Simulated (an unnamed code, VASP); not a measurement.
**SrFe2As2 in two plane-wave programs**

Aim: how closely do two programs agree when they are given the same cell, functional and k mesh? The cell is taken from a series of VASP runs on this material, whose earlier steps may have relaxed, scaled or displaced it; both programs get it as it stands.

Method: plane waves, with VASP 6.6.1 beside it; relaxation of cell and atoms at PBEsol, in the unnamed code.

## (1) Starting point

The structure is tetragonal, space group I4/mmm (No. 139). Conventional cell: a = 3.935 Å, b = 3.935 Å, c = 11.207 Å, α = 90.00°, β = 90.00°, γ = 90.00°. Nearest to Sr lie 8 As at 3.23 Å and 8 Fe at 3.42 Å. Nearest to As lie 4 Fe at 2.29 Å and 4 Sr at 3.23 Å and 1 As at 3.27 Å. Nearest to Fe lie 4 As at 2.29 Å and 4 Fe at 2.78 Å and 4 Sr at 3.42 Å. Farther neighbours are not listed.

## (2) VASP: relaxation of cell and atoms, PBEsol

The relaxed volume is the usual yardstick between codes: its relative difference is about their pressure difference at one cell divided by the bulk modulus.

Lines of VASP's logs that name or quote its potential files are left out.

INCAR reads:

```
SYSTEM = SrFe2As2
PREC = Accurate
ENCUT = 450
EDIFF = 1E-06
NELM = 100
ISMEAR = 1
SIGMA = 0.1
LREAL = .FALSE.
ALGO = Normal
GGA = PS
NBANDS = 26
ISPIN = 2
MAGMOM = 0 0 0 3 -3
LMAXMIX = 4
LORBIT = 11
LWAVE = .FALSE.
LCHARG = .FALSE.
KPAR = 4
IBRION = 2
NSW = 50
ISIF = 3
EDIFFG = -0.01
```

POSCAR reads:

```
SrFe2As2
1.0
    0.0000000000      2.7826819461      5.6033139921
    2.7828282156      0.0000000000      5.6033139921
    2.7828282156      2.7826819461      0.0000000000
Sr As Fe
1 2 2
Direct
    0.0000000000      0.0000000000      0.0000000000
    0.6457823035      0.6457823035      0.3542176965
    0.3542176965      0.3542176965      0.6457823035
    0.2500000000      0.2500000000      0.2500000000
    0.7500000000      0.7500000000      0.7500000000
```

KPOINTS reads:

```
Automatic mesh
0
Gamma
8 8 8
0 0 0
```

Potentials, in the order of the species: Sr_sv, As and Fe (PBE family, release 64).

The run is started by

```sh
mpirun -np 4 vasp_std
```

Numbers of over 12 decimals in the logs are rounded to 6 here.

The program printed:

```text
[banner, memory and clock lines left out]
running    4 mpi-ranks, on    1 nodes
 distrk:  each k-point on    1 cores,    4 groups
 distr:  one band on    1 cores,    1 groups

 POSCAR found type information on POSCAR SrAsFe
 POSCAR found :  3 types and       5 ions
|                                                                             |
|               ----> ADVICE to this user running VASP <----                  |
|                                                                             |
|     You enforced a specific xc type in the INCAR file but a different       |
|     [... a line on the potential file left out ...]
|     I HOPE YOU KNOW WHAT YOU ARE DOING!                                     |
|                                                                             |

 LDA part: xc-table for (Slater+PW92), standard interpolation
 POSCAR, INCAR and KPOINTS ok, starting setup
 FFT: planning ... GRIDC
 FFT: planning ... GRID_SOFT
 FFT: planning ... GRID
 WAVECAR not read
 entering main loop
       N       E                     dE             d eps       ncg     rms          rms(c)
DAV:   1     0.264365880307E+03    0.26437E+03   -0.14384E+04  9880   0.127E+03
DAV:   2    -0.124761080813E+02   -0.27684E+03   -0.26515E+03  9904   0.318E+02
DAV:   3    -0.347467225457E+02   -0.22271E+02   -0.21600E+02 12960   0.101E+02
DAV:   4    -0.358051587525E+02   -0.10584E+01   -0.10510E+01 16448   0.207E+01
DAV:   5    -0.358480612650E+02   -0.42903E-01   -0.42855E-01 14896   0.319E+00    0.305E+01
DAV:   6    -0.433365331656E+02   -0.74885E+01   -0.79805E+01 14334   0.109E+02    0.338E+01
DAV:   7    -0.327130982876E+02    0.10623E+02   -0.50640E+01 13006   0.997E+01    0.986E+00
DAV:   8    -0.330162857957E+02   -0.30319E+00   -0.47133E+00 12068   0.104E+01    0.726E+00
DAV:   9    -0.328701423058E+02    0.14614E+00   -0.72123E-01 15482   0.850E+00    0.314E+00
DAV:  10    -0.328733554710E+02   -0.32132E-02   -0.70227E-02 16362   0.202E+00    0.187E+00
DAV:  11    -0.328728899560E+02    0.46552E-03   -0.21329E-02 15790   0.150E+00    0.371E-01
DAV:  12    -0.328741111629E+02   -0.12212E-02   -0.69072E-03 15768   0.839E-01    0.335E-01
DAV:  13    -0.328741944000E+02   -0.83237E-04   -0.31332E-04 11208   0.126E-01    0.320E-01
DAV:  14    -0.328745967025E+02   -0.40230E-03   -0.70907E-04 15512   0.290E-01    0.331E-01
[...]
DAV:  19    -0.328778723515E+02   -0.48148E-03   -0.14680E-02 15212   0.135E+00    0.700E-02
DAV:  20    -0.328780370910E+02   -0.16474E-03   -0.45828E-03 15584   0.683E-01    0.269E-02
DAV:  21    -0.328780640452E+02   -0.26954E-04   -0.65609E-04 15696   0.275E-01    0.173E-02
DAV:  22    -0.328780664532E+02   -0.24081E-05   -0.32600E-04 15236   0.199E-01    0.827E-03
DAV:  23    -0.328780685033E+02   -0.20501E-05   -0.10383E-05 11152   0.291E-02    0.732E-03
DAV:  24    -0.328780684300E+02    0.73326E-07   -0.29718E-05 11742   0.626E-02    0.750E-03
DAV:  25    -0.328780686063E+02   -0.17637E-06   -0.12585E-05  9540   0.454E-02    0.219E-03
DAV:  26    -0.328780687061E+02   -0.99791E-07   -0.49608E-07  5518   0.787E-03
   1 F= -.32878069E+02 E0= -.32877532E+02  d E =-.328781E+02  mag=     0.0000
 curvature:   0.00 expect dE= 0.000E+00 dE for cont linesearch  0.000E+00
 trial: gam= 0.00000 g(F)=  0.902E-07 g(S)=  0.264E-04 ort = 0.000E+00 (trialstep = 0.100E+01)
 search vector abs. value=  0.265E-04
 reached required accuracy - stopping structural energy minimisation
```

Hardware: 4 MPI ranks of AMD EPYC 9R45 (Zen 5), shared host.

Parts of OUTCAR (step 2):

```text
ion  position               nearest neighbor table
   1  0.000  0.000  0.000-   2 3.23   2 3.23   3 3.23   3 3.23   2 3.23   3 3.23   3 3.23   2 3.23
                             5 3.42   4 3.42   5 3.42   4 3.42   4 3.42   5 3.42   5 3.42   4 3.42
   2  0.646  0.646  0.354-   4 2.29   4 2.29   5 2.29   5 2.29   1 3.23   1 3.23   1 3.23   1 3.23
                             1 3.97
   3  0.354  0.354  0.646-   4 2.29   4 2.29   5 2.29   5 2.29   1 3.23   1 3.23   1 3.23   1 3.23
                             1 3.97
   4  0.250  0.250  0.250-   3 2.29   3 2.29   2 2.29   2 2.29   5 2.78   5 2.78   5 2.78   5 2.78
                             1 3.42   1 3.42   1 3.42   1 3.42
   5  0.750  0.750  0.750-   3 2.29   3 2.29   2 2.29   2 2.29   4 2.78   4 2.78   4 2.78   4 2.78
                             1 3.42   1 3.42   1 3.42   1 3.42

  LATTYP: Found a face centered orthorhombic cell.
 ALAT       =     5.5653638922
 B/A-ratio  =     1.0000525642
 C/A-ratio  =     2.0136379581

 Subroutine GETGRP returns: Found  8 space group operations
 (whereof  8 operations were pure point group operations)

The static configuration has the point symmetry D_2h.

 Found     95 irreducible k-points:

   k-points           NKPTS =     95   k-points in BZ     NKDIM =     95   number of bands    NBANDS=     26

   dimension x,y,z NGX =    48 NGY =   48 NGZ =   28
   dimension x,y,z NGXF=    96 NGYF=   96 NGZF=   56

   ENCUT  =  450.0 eV  33.07 Ry    5.75 a.u.  10.82 10.82  6.81*2*pi/ulx,y,z

   NELECT =      36.0000    total number of electrons

 k-points in reciprocal lattice and weights: Automatic mesh
   0.00000000  0.00000000  0.00000000       0.002
   0.12500000  0.00000000  0.00000000       0.016
   0.25000000  0.00000000  0.00000000       0.016
   0.37500000 -0.00000000 -0.00000000       0.016
   0.50000000  0.00000000  0.00000000       0.008
   0.12500000  0.12500000  0.00000000       0.004
   0.25000000  0.12500000  0.00000000       0.016
   0.37500000  0.12500000 -0.00000000       0.016
   0.50000000  0.12500000 -0.00000000       0.016
[...]
-0.12500000  0.37500000  0.50000000       0.004
   0.00000000  0.50000000  0.50000000       0.002

 average (electrostatic) potential at core
       1 -35.3198       2 -48.8035       3 -48.8035       4 -43.1321       5 -43.1321

 E-fermi :   5.5743

 spin component 1
 k-point     1 :       0.0000    0.0000    0.0000
  band No.  band energies     occupation
    ...
     14       4.8312      1.00000
     15       4.8944      1.00000
     16       5.3710      1.00717
     17       5.4356      1.03222
     18       5.4356      1.03225
     19       6.0880     -0.00000
     20       6.2496     -0.00000
     21       8.1737      0.00000
     22       8.1739      0.00000
     23       8.5906      0.00000
    ...

 k-point     2 :       0.1250    0.0000    0.0000
  band No.  band energies     occupation
    ...
     14       4.7764      1.00000
     15       4.9251      1.00000
     16       5.2686      1.00007
     17       5.3153      1.00077
     18       5.3411      1.00237
     19       6.1812     -0.00000
     20       6.2100     -0.00000
     21       7.8904      0.00000
     22       7.9201      0.00000
     23       9.3391      0.00000
    ...

 k-point     3 :       0.2500    0.0000    0.0000
  band No.  band energies     occupation
    ...
     14       4.6467      1.00000
     15       4.9395      1.00000
     16       4.9928      1.00000
     17       5.0243      1.00000
     18       5.1957      1.00000
     19       6.0113     -0.00000
     20       6.5000     -0.00000
     21       7.4703     -0.00000
     22       8.3720      0.00000
     23       8.7830      0.00000
    ...

 k-point     4 :       0.3750   -0.0000   -0.0000
  band No.  band energies     occupation
    ...
     14       4.4770      1.00000
     15       4.6324      1.00000
     16       4.6375      1.00000
     17       4.8515      1.00000
     18       5.0528      1.00000
     19       6.1985     -0.00000
     20       6.6552     -0.00000
     21       7.5116     -0.00000
     22       7.8120      0.00000
     23       9.2349      0.00000
    ...

 k-point     5 :       0.5000    0.0000    0.0000
  band No.  band energies     occupation
    ...
     14       4.2396      1.00000
     15       4.3978      1.00000
     16       4.4233      1.00000
     17       4.8090      1.00000
     18       4.9591      1.00000
     19       6.6194     -0.00000
     20       6.7041     -0.00000
     21       7.0319     -0.00000
     22       7.8117      0.00000
     23       9.1413      0.00000
    ...

 k-point     6 :       0.1250    0.1250    0.0000
  band No.  band energies     occupation
    ...
     14       4.7174      1.00000
     15       4.9258      1.00000
     16       5.3755      1.00831
     17       5.4616      1.03377
     18       5.4617      1.03375
     19       6.0881     -0.00000
     20       6.4237     -0.00000
     21       8.2212      0.00000
     22       8.2213      0.00000
     23       8.5309      0.00000
    ...

  Total       -0.0208303     -0.0164445     -0.0451002     -0.0000000      0.0000000      0.0000000
  in kB       -0.3845750     -0.3036033     -0.8326523     -0.0000000      0.0000000      0.0000000
  external PRESSURE =      -0.5069435 kB  Pullay stress =       0.0000000 kB

  energy-cutoff  :      450.00
  volume of cell :       86.78
      direct lattice vectors                 reciprocal lattice vectors
     0.000000000  2.782681946  5.603313992    -0.179673326  0.179682770  0.089232908
     2.782828216  0.000000000  5.603313992     0.179673326 -0.179682770  0.089232908
     2.782828216  2.782681946  0.000000000     0.179673326  0.179682770 -0.089232908

 POSITION                                       TOTAL-FORCE (eV/Angst)
 -----------------------------------------------------------------------------------
      0.00000      0.00000      0.00000         0.000000     -0.000000      0.000000
      2.78283      2.78268      7.23704        -0.000000      0.000000     -0.000967
      2.78283      2.78268      3.96959        -0.000000      0.000000      0.000967
      1.39141      1.39134      2.80166         0.000000     -0.000000     -0.000000
      4.17424      4.17402      8.40497         0.000000     -0.000000      0.000000
 -----------------------------------------------------------------------------------
    total drift:                               -0.000000     -0.000000      0.000000

  FREE ENERGIE OF THE ION-ELECTRON SYSTEM (eV)
  ---------------------------------------------------
  free  energy   TOTEN  =       -32.8780687061 eV

  energy  without entropy=      -32.8764571445  energy(sigma->0) =      -32.87753152

 reached required accuracy - stopping structural energy minimisation

 total charge
# of ion       s       p       d       tot
------------------------------------------
    1        2.009   5.749   0.264   8.022
    2        1.208   1.606   0.097   2.911
    3        1.208   1.606   0.097   2.911
    4        0.419   0.523   6.551   7.493
    5        0.419   0.523   6.551   7.493
--------------------------------------------------
tot          5.262  10.008  13.559  28.829

 magnetization (x)
# of ion       s       p       d       tot
------------------------------------------
    1        0.000   0.000   0.000   0.000
    2        0.000   0.000   0.000   0.000
    3        0.000   0.000   0.000   0.000
    4       -0.000   0.000  -0.000  -0.000
    5        0.000  -0.000   0.000   0.000
--------------------------------------------------
tot          0.000   0.000   0.000   0.000

[... 1 further part left out ...]
```

CONTCAR:

```
SrFe2As2
   1.00000000000000
     0.0000000000000000    2.7826819460999999    5.6033139921000004
     2.7828282155999999    0.0000000000000000    5.6033139921000004
     2.7828282155999999    2.7826819460999999    0.0000000000000000
  Sr              As              Fe
     1     2     2
Direct
     0.0000000000000000    0.0000000000000000    0.0000000000000000
     0.6457823034999990    0.6457823034999990    0.3542176965000010
     0.3542176965000010    0.3542176965000010    0.6457823034999990
     0.2500000000000000    0.2500000000000000    0.2500000000000000
     0.7500000000000000    0.7500000000000000    0.7500000000000000
```

The run keeps the 8 symmetry operations of its start, so it cannot find a distortion of lower symmetry.

(Continued in part 2 of 2.)

[Lines on the potential files, build, host, timing and source positions are cut from VASP's logs without a mark.]

[Logs are printed without paths, hosts, clocks, repeated set-up lines and the standing remarks that a program may print on its own settings, such as how far it seeks lower states.]

[Hosts, paths, dates, database ids (printed as entryN), source tags and the programs' standing remarks are cut or masked in the printed files.]
